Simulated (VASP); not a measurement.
A run of VASP 6.6.1:

The input INCAR:

```
SYSTEM = AgSn4O8
ALGO = Fast
EDIFF = 1E-6
ENCUT = 520
GGA = PE
ISIF = 2
ISMEAR = 0
LASPH = .TRUE.
LCHARG = .FALSE.
LREAL = .FALSE.
LWAVE = .FALSE.
NBANDS = 70
NELECT = 114.0
NELM = 100
PREC = Accurate
SIGMA = 0.02
```

Contents of KPOINTS:

```
k-points
0
G
  3 3 3
  0 0 0
```

Contents of POSCAR:

```
AgSn4O8
1.0
   -4.8265175878      0.0000000000      3.2381666811
    4.8265175878      0.0000000000      3.2381666811
    0.0000000000      4.8283675482     -3.2381666811
Sn O Ag
4 8 1
Direct
    0.2414786333      0.7886634207      0.5219952654
    0.7656441087      0.2205278935      0.4780400367
   -0.0364890304     -0.0140090543     -0.0447615054
    0.5297464174      0.5093294194      0.0447894651
   -0.0344350151      0.3259299827      0.2580609259
    0.5066188432      0.7938356563      0.3393977330
    0.9567999786      0.7986772771      0.2149898469
    0.4256363701      0.1840120564      0.1399406721
    0.5430542792      0.7866765138      0.8600171711
    0.0826578932      0.2428284480      0.7850102467
    0.9534329776      0.6682619459      0.6606671858
    0.5667464375      0.2085745323      0.7418788989
    0.3774402177      0.3785381107      0.4999312865
```

Potentials or basis: VASP PAW PBE potentials, release 64 (Sn_d, O, Ag).

The run is started by

```sh
$ cat potpaw_PBE.64/Sn_d/POTCAR potpaw_PBE.64/O/POTCAR potpaw_PBE.64/Ag/POTCAR > POTCAR
$ mpirun -np 1 vasp_std > vasp.out
```

Hardware: 1 thread of Intel(R) Xeon(R) 6975P-C (Granite Rapids) (shared host).

Problem. How long does it take, and how much memory?

Solution. Wall time 2.2 min on 1 thread of Intel(R) Xeon(R) 6975P-C (Granite Rapids), on a shared host, peak memory 0.37 GiB. Counts: scf iterations 16, k points 14.
